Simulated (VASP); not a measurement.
YIn:

```
In Y
1.0
     3.54244    0.00000    0.00000
     0.00000    3.54244    0.00000
     0.00000    0.00000    4.19496
In Y
1 1
Direct
  0.48555 0.45881 0.50509
  0.01373 0.97547 0.01225
```

The cell comes from a database or a generator and needn't be the stable form of this composition.

The cell isn't the ideal one: atoms moved at random, drawn with an rms of 0.15 Å.

| Quantity | Value |
| --- | --- |
| Program | VASP 6.6.1 |
| Task | relaxation of the atoms |
| Functional | r2SCAN |
| Potentials or basis | VASP PAW PBE potentials, release 64 (In_d, Y_sv) |
| Cutoff | 520 eV |
| k mesh | 8 × 8 × 6 |
| Occupations | methfessel-paxton, width 0.1 eV |
| Spin | no spin polarisation |

At the start: pressure 0.3 GPa; volume 26.32 Å³/atom.

Question: Where does the relaxation end?

Answer: Over 7 steps the energy falls by 10.6 meV/atom; space group P4/mmm (No. 123, to 0.05 Å).

Step by step:
```tsv
step	energy change (eV)	largest force (eV/Å)	pressure (GPa)
1	0.0000	0.3598	0.34
2	-0.0025	0.3375	0.32
3	-0.0069	0.2948	0.27
4	-0.0121	0.2346	0.23
5	-0.0170	0.1609	0.18
6	-0.0203	0.0784	0.18
7	-0.0213	0.0092	0.17
```

Final structure:
```yaml
crystal:
  lattice:
    - [3.54244, 0.00000, 0.00000]
    - [0.00000, 3.54244, 0.00000]
    - [0.00000, 0.00000, 4.19496]
  atoms:
    - { symbol: In, position: [0.49999, 0.46739, 0.50859] }
    - { symbol: Y, position: [0.99929, 0.96689, 0.00875] }
```

Caveat: the PAW data sets were made with another functional, which shifts forces and pressure a little.

Timing: the r2SCAN relaxation behind this (2 atoms in its input) took 46 min of wall time on one MPI rank of Intel Xeon 6975P-C (Granite Rapids). The host was shared with other jobs, which can slow a run.
